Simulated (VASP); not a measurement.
# LaGe2Ir3 (P6/mmm) in VASP: single point with r2SCAN

Aim: the single point of LaGe2Ir3 with r2SCAN.

Program: VASP 6.6.1. These are calculated values, not measurements. Logs are shortened: lines on timing, memory, paths and dates and some standing lists are left out, and cuts for length are marked.

### 1 The cell of the first run

It takes space group P6/mmm (No. 191, hexagonal). The conventional cell has a = 5.667 Å, b = 5.667 Å, c = 3.815 Å, α = 90.00°, β = 90.00°, γ = 120.00°. La (site symmetry 6/mmm) has 6 Ge at 3.27 Å and 12 Ir at 3.42 Å and 2 La at 3.81 Å within 4.3 Å. Ge (site symmetry -6m2) has 6 Ir at 2.51 Å and 3 La at 3.27 Å and 3 Ge at 3.27 Å within 3.3 Å. Ir (site symmetry mmm) has 4 Ge at 2.51 Å and 4 Ir at 2.83 Å and 4 La at 3.42 Å within 3.5 Å.

### 2 Single point, r2SCAN

POSCAR

```
LaGe2Ir3
1.0
    5.6671826328      0.0000000000      0.0000000000
   -2.8335913164      4.9079241279      0.0000000000
    0.0000000000      0.0000000000      3.8145073410
La Ge Ir
1 2 3
Direct
    0.0000000000      0.0000000000      0.0000000000
    0.3333333333      0.6666666667      0.0000000000
    0.6666666667      0.3333333333      0.0000000000
    0.5000000000      0.0000000000      0.5000000000
    0.0000000000      0.5000000000      0.5000000000
    0.5000000000      0.5000000000      0.5000000000
```

INCAR.step1

```
SYSTEM = LaGe2Ir3
ALGO = Normal
EDIFF = 1E-4
ENCUT = 520
GGA = PE
ISMEAR = -1
LASPH = .TRUE.
LCHARG = .FALSE.
LREAL = .FALSE.
LWAVE = .TRUE.
NBANDS = 42
NELM = 60
PREC = Accurate
SIGMA = 0.05
```

INCAR.step2

```
SYSTEM = LaGe2Ir3
ALGO = Normal
EDIFF = 1E-6
ENCUT = 520
ISIF = 2
ISMEAR = -1
ISTART = 1
LASPH = .TRUE.
LCHARG = .FALSE.
LMIXTAU = .TRUE.
LREAL = .FALSE.
LWAVE = .FALSE.
METAGGA = R2SCAN
NBANDS = 42
NELM = 60
PREC = Accurate
SIGMA = 0.05
```

KPOINTS

```
k-points
0
G
  7 7 9
  0 0 0
```

Potentials or basis: VASP PAW PBE potentials, release 64 (La, Ge_d, Ir).

Started as:

```
$ cat potpaw_PBE.64/La/POTCAR potpaw_PBE.64/Ge_d/POTCAR potpaw_PBE.64/Ir/POTCAR > POTCAR
$ cp INCAR.step1 INCAR
$ mpirun -np 1 vasp_std > vasp.out
$ cp INCAR.step2 INCAR
$ mpirun -np 1 vasp_std > vasp.out
```

OUTCAR:

```text
SYSTEM = LaGe2Ir3
   EDIFF = 1E-6
   ENCUT = 520
   ISIF = 2
   ISMEAR = -1
   ISTART = 1
   LASPH = .TRUE.
   LREAL = .FALSE.
   METAGGA = R2SCAN
   NELM = 60
   PREC = Accurate

 ion  position               nearest neighbor table
   1  0.000  0.000  0.000-   2 3.27   3 3.27   3 3.27   2 3.27   3 3.27   2 3.27   4 3.42   4 3.42
                             4 3.42   4 3.42   6 3.42   5 3.42   5 3.42   5 3.42   5 3.42   6 3.42
   2  0.333  0.667  0.000-   5 2.51   5 2.51   4 2.51   4 2.51   6 2.51   6 2.51   1 3.27   1 3.27
                             1 3.27
   3  0.667  0.333  0.000-   5 2.51   5 2.51   4 2.51   4 2.51   6 2.51   6 2.51   1 3.27   1 3.27
                             1 3.27
   4  0.500  0.000  0.500-   2 2.51   3 2.51   2 2.51   3 2.51   5 2.83   6 2.83   6 2.83   5 2.83
                             1 3.42   1 3.42   1 3.42   1 3.42
   5  0.000  0.500  0.500-   2 2.51   3 2.51   2 2.51   3 2.51   6 2.83   6 2.83   4 2.83   4 2.83
                             1 3.42   1 3.42   1 3.42   1 3.42
   6  0.500  0.500  0.500-   2 2.51   3 2.51   2 2.51   3 2.51   5 2.83   5 2.83   4 2.83   4 2.83
                             1 3.42   1 3.42   1 3.42   1 3.42

  LATTYP: Found a hexagonal cell.
 ALAT       =     5.6671826328
 C/A-ratio  =     0.6730870678

  Lattice vectors:

 A1 = (   5.6671826328,   0.0000000000,   0.0000000000)
 A2 = (  -2.8335913164,   4.9079241279,   0.0000000000)
 A3 = (   0.0000000000,   0.0000000000,   3.8145073410)

Analysis of symmetry for initial positions (statically):
=====================================================================
 Subroutine PRICEL returns:
 Original cell was already a primitive cell.

 Routine SETGRP: Setting up the symmetry group for a
 hexagonal supercell.

 Subroutine GETGRP returns: Found 24 space group operations
 (whereof 24 operations were pure point group operations)
 out of a pool of 24 trial point group operations.

The static configuration has the point symmetry D_6h.

Analysis of symmetry for dynamics (positions and initial velocities):
=====================================================================
 Subroutine PRICEL returns:
 Original cell was already a primitive cell.

 Routine SETGRP: Setting up the symmetry group for a
 hexagonal supercell.

 Subroutine GETGRP returns: Found 24 space group operations
 (whereof 24 operations were pure point group operations)
 out of a pool of 24 trial point group operations.

The dynamic configuration has the point symmetry D_6h.

 Subroutine INISYM returns: Found 24 space group operations
 (whereof 24 operations are pure point group operations),
 and found     1 'primitive' translations

----------------------------------------------------------------------------------------

                                     Primitive cell

  volume of cell :     106.0971

  direct lattice vectors                    reciprocal lattice vectors
     5.667182633  0.000000000  0.000000000     0.176454522  0.101876066  0.000000000
    -2.833591316  4.907924128  0.000000000     0.000000000  0.203752131  0.000000000
     0.000000000  0.000000000  3.814507341     0.000000000  0.000000000  0.262157052

  length of vectors
     5.667182633  5.667182633  3.814507341     0.203752131  0.203752131  0.262157052

  position of ions in fractional coordinates (direct lattice)
     0.000000000  0.000000000  0.000000000
     0.333333333  0.666666667  0.000000000
     0.666666667  0.333333333  0.000000000
     0.500000000  0.000000000  0.500000000
     1.000000000  0.500000000  0.500000000
     0.500000000  0.500000000  0.500000000

  ion indices of the primitive-cell ions
   primitive index   ion index
                 1           1
                 2           2
                 3           3
                 4           4
                 5           5
                 6           6

----------------------------------------------------------------------------------------

 KPOINTS: k-points

Automatic generation of k-mesh.
 Grid dimensions read from file:
 generate k-points for:    7    7    9

 Generating k-lattice:

  Cartesian coordinates                     Fractional coordinates (reciprocal lattice)
     0.025207789  0.014553724  0.000000000     0.142857143 -0.000000000  0.000000000
     0.000000000  0.029107447  0.000000000     0.000000000  0.142857143  0.000000000
     0.000000000  0.000000000  0.029128561     0.000000000  0.000000000  0.111111111

  Length of vectors
     0.029107447  0.029107447  0.029128561

  Shift w.r.t. Gamma in fractional coordinates (k-lattice)
     0.000000000  0.000000000  0.000000000

 Subroutine IBZKPT returns following result:
 ===========================================

 Found     40 irreducible k-points:

 Following reciprocal coordinates:
            Coordinates               Weight
  0.000000  0.000000  0.000000      1.000000
  0.142857  0.000000  0.000000      6.000000
  0.285714  0.000000  0.000000      6.000000
  0.428571 -0.000000  0.000000      6.000000
  0.142857  0.142857  0.000000      6.000000
  0.285714  0.142857  0.000000     12.000000
[... 16 lines left out ...]
  0.428571  0.142857  0.222222     12.000000
  0.285714  0.285714  0.222222     12.000000
 [... further k-points ...]
   k-points           NKPTS =     40   k-points in BZ     NKDIM =     40   number of bands    NBANDS=     42
   number of dos      NEDOS =    301   number of ions     NIONS =      6
   total plane-waves  NPLWV =  49392
   dimension x,y,z NGX =    42 NGY =   42 NGZ =   28
   dimension x,y,z NGXF=    84 NGYF=   84 NGZF=   56
   ions per type =               1   2   3
   NGX,Y,Z   is equivalent  to a cutoff of  12.32, 12.32, 12.20 a.u.
   NGXF,Y,Z  is equivalent  to a cutoff of  24.64, 24.64, 24.41 a.u.
 SYSTEM =  LaGe2Ir3
   PREC   = accura    normal or accurate (medium, high low for compatibility)
   ISTART =      1    job   : 0-new  1-cont  2-samecut
   ICHARG =      0    charge: 1-file 2-atom 10-const
   ISPIN  =      1    spin polarized calculation?
   LNONCOLLINEAR =      F non collinear calculations
   LSORBIT =      F    spin-orbit coupling
   LASPH  =      T    aspherical Exc in radial PAW
   ENCUT  =  520.0 eV  38.22 Ry    6.18 a.u.  10.54 10.54  7.09*2*pi/ulx,y,z
   NELM   =     60;   NELMIN=  2; NELMDL=  0     # of ELM steps
   EDIFF  = 0.1E-05   stopping-criterion for ELM
   LREAL  =      F    real-space projection
   EDIFFG = 0.1E-04   stopping-criterion for IOM
   NSW    =      0    number of steps for IOM
   IBRION =     -1    ionic relax: 0-MD 1-quasi-New 2-CG
   NFREE  =      0    steps in history (QN), initial steepest desc. (CG)
   ISIF   =      2    stress and relaxation
   ISYM   =      2    0-nonsym 1-usesym 2-fastsym
   POTIM  = 0.5000    time-step for ionic-motion
   TEBEG  =    0.0;   TEEND  =   0.0 temperature during run
   PSTRESS=    0.0 pullay stress
   NELECT =      66.0000    total number of electrons
   NUPDOWN=      -1.0000    fix difference up-down
   EMIN   =  10.00;   EMAX   =-10.00  energy-range for DOS
   EFERMI =   0.00;   METHOD = LEGACY
   ISMEAR =    -1;   SIGMA  =   0.05  broadening in eV -4-tet -1-fermi 0-gaus
   EFERMI_NEDOS =   21; number of points for ismear=-14 and -15
   IALGO  =     38    algorithm
   IMIX   =      4    mixing-type and parameters
     AMIX     =   0.40;   BMIX     =  1.00
     AMIX_MAG =   1.60;   BMIX_MAG =  1.00
  volume/ion in A,a.u.               =      17.68       119.33
  Fermi-wavevector in a.u.,A,eV,Ry     =   1.397510  2.640911 26.572650  1.953035
  Thomas-Fermi vector in A             =   2.520759
   LORBIT       =      0    0 simple, 1 ext, 2 COOP (PROOUT), +10 PAW based schemes
   METAGGA = R2SCAN    functional components
   LHFCALC =     F    Hartree Fock is set to
   AEXX    =    0.0000 exact exchange contribution
   IVDW    =     0    specifies the selected vdW correction
   LEPSILON=     F    determine dielectric tensor
   LRPA    =     F    only Hartree local field effects (RPA)
 non-spin polarized calculation
  energy-cutoff  :      520.00
  volume of cell :      106.10
 maximum number of plane-waves:      2882
 NGX is ok and might be reduce to    42
   NGX = 21   NGY = 21   NGZ = 15

 number of electron      65.9999992 magnetization

 Free energy of the ion-electron system (eV)
  ---------------------------------------------------
  ext. energy  EPLUGINS =         0.00000000
  ---------------------------------------------------
  free energy    TOTEN  =      -219.06148983 eV

  energy without entropy =     -219.03805259  energy(sigma->0) =     -219.04977121

 E-fermi :   9.0948     XC(G=0): -13.3572

 val. band max:        9.0812489360   @ k =   0.2857   0.1429   0.3333
 cond. band min:       9.0974730521   @ k =   0.1429   0.1429   0.3333
 fundamental gap:      0.0162241161
 Fermi energy:         9.0947679761

 k-point     1 :       0.0000    0.0000    0.0000
  band No.  band energies     occupation
      1     -24.6079      2.00000
      2     -16.3449      2.00000
      3     -16.3448      2.00000
      4     -16.3313      2.00000
      5     -16.3313      2.00000
      6     -16.3257      2.00000
[... 34 lines left out ...]
     41      11.7626      0.00000
     42      11.7626      0.00000

 k-point     2 :       0.1429    0.0000    0.0000
  band No.  band energies     occupation
      1     -24.6074      2.00000
      2     -16.3469      2.00000
      3     -16.3456      2.00000
      4     -16.3310      2.00000
      5     -16.3306      2.00000
      6     -16.3277      2.00000
[... 34 lines left out ...]
     41      11.7686      0.00000
     42      11.8084      0.00000

 k-point     3 :       0.2857    0.0000    0.0000
  band No.  band energies     occupation
      1     -24.6062      2.00000
      2     -16.3505      2.00000
      3     -16.3465      2.00000
      4     -16.3303      2.00000
      5     -16.3287      2.00000
      6     -16.3285      2.00000
[... 897 lines left out ...]
      4     -16.3315      2.00000
      5     -16.3273      2.00000
      6     -16.3263      2.00000
[... 34 lines left out ...]
     41      11.8960      0.00000
     42      11.9116      0.00000

 k-point    24 :       0.2857    0.2857    0.2222
  band No.  band energies     occupation
      1     -24.5833      2.00000
      2     -16.3540      2.00000
      3     -16.3402      2.00000
      4     -16.3346      2.00000
      5     -16.3269      2.00000
      6     -16.3266      2.00000
[... 34 lines left out ...]
     41      11.8590      0.00000
     42      11.9788      0.00000

 [... further k-points ...]
[... 5 lines left out ...]
  --------------------------------------------------------------------------------------
  -------------------------------------------------------------------------------------
  Total        0.3435546      0.3435546      0.2661092      0.0000000      0.0000000      0.0000000
  in kB        5.1880351      5.1880351      4.0185276      0.0000000      0.0000000      0.0000000
  external PRESSURE =       4.7981992 kB  Pullay stress =       0.0000000 kB

 VOLUME and BASIS-vectors are now :
 -----------------------------------------------------------------------------
  energy-cutoff  :      520.00
  volume of cell :      106.10
      direct lattice vectors                 reciprocal lattice vectors
     5.667182633  0.000000000  0.000000000     0.176454522  0.101876066  0.000000000
    -2.833591316  4.907924128  0.000000000     0.000000000  0.203752131  0.000000000
     0.000000000  0.000000000  3.814507341     0.000000000  0.000000000  0.262157052

 POSITION                                       TOTAL-FORCE (eV/Angst)
 -----------------------------------------------------------------------------------
      0.00000      0.00000      0.00000        -0.000000      0.000000     -0.000000
     -0.00000      3.27195      0.00000        -0.000000      0.000000     -0.000000
      2.83359      1.63597      0.00000         0.000000     -0.000000      0.000000
      2.83359      0.00000      1.90725        -0.000000      0.000000     -0.000000
     -1.41680      2.45396      1.90725        -0.000000      0.000000     -0.000000
      1.41680      2.45396      1.90725        -0.000000      0.000000     -0.000000
 -----------------------------------------------------------------------------------
    total drift:                                0.000000      0.000000     -0.000000

  FREE ENERGIE OF THE ION-ELECTRON SYSTEM (eV)
  ---------------------------------------------------
  free  energy   TOTEN  =      -219.0614898295 eV

  energy  without entropy=     -219.0380525917  energy(sigma->0) =     -219.04977121
```

Wall time 14 min (1 thread of Intel Xeon Platinum 8375C at 2.90GHz (Ice Lake), shared host); peak memory 0.35 GiB.

Results:

```yaml
Free_energy: -219.0615 eV
Pressure: 0.5 GPa
Band_gap_on_the_k_mesh: zero (bands 33 and 34 overlap by 1.92 eV)
```

Stress tensor (GPa, compression positive):
```
0.52 0.00 0.00
0.00 0.52 0.00
0.00 0.00 0.40
```

Caveat: the PAW data sets were made with another functional, which shifts forces and pressure a little; spin-orbit coupling is left out, which moves the levels of the heavy elements.
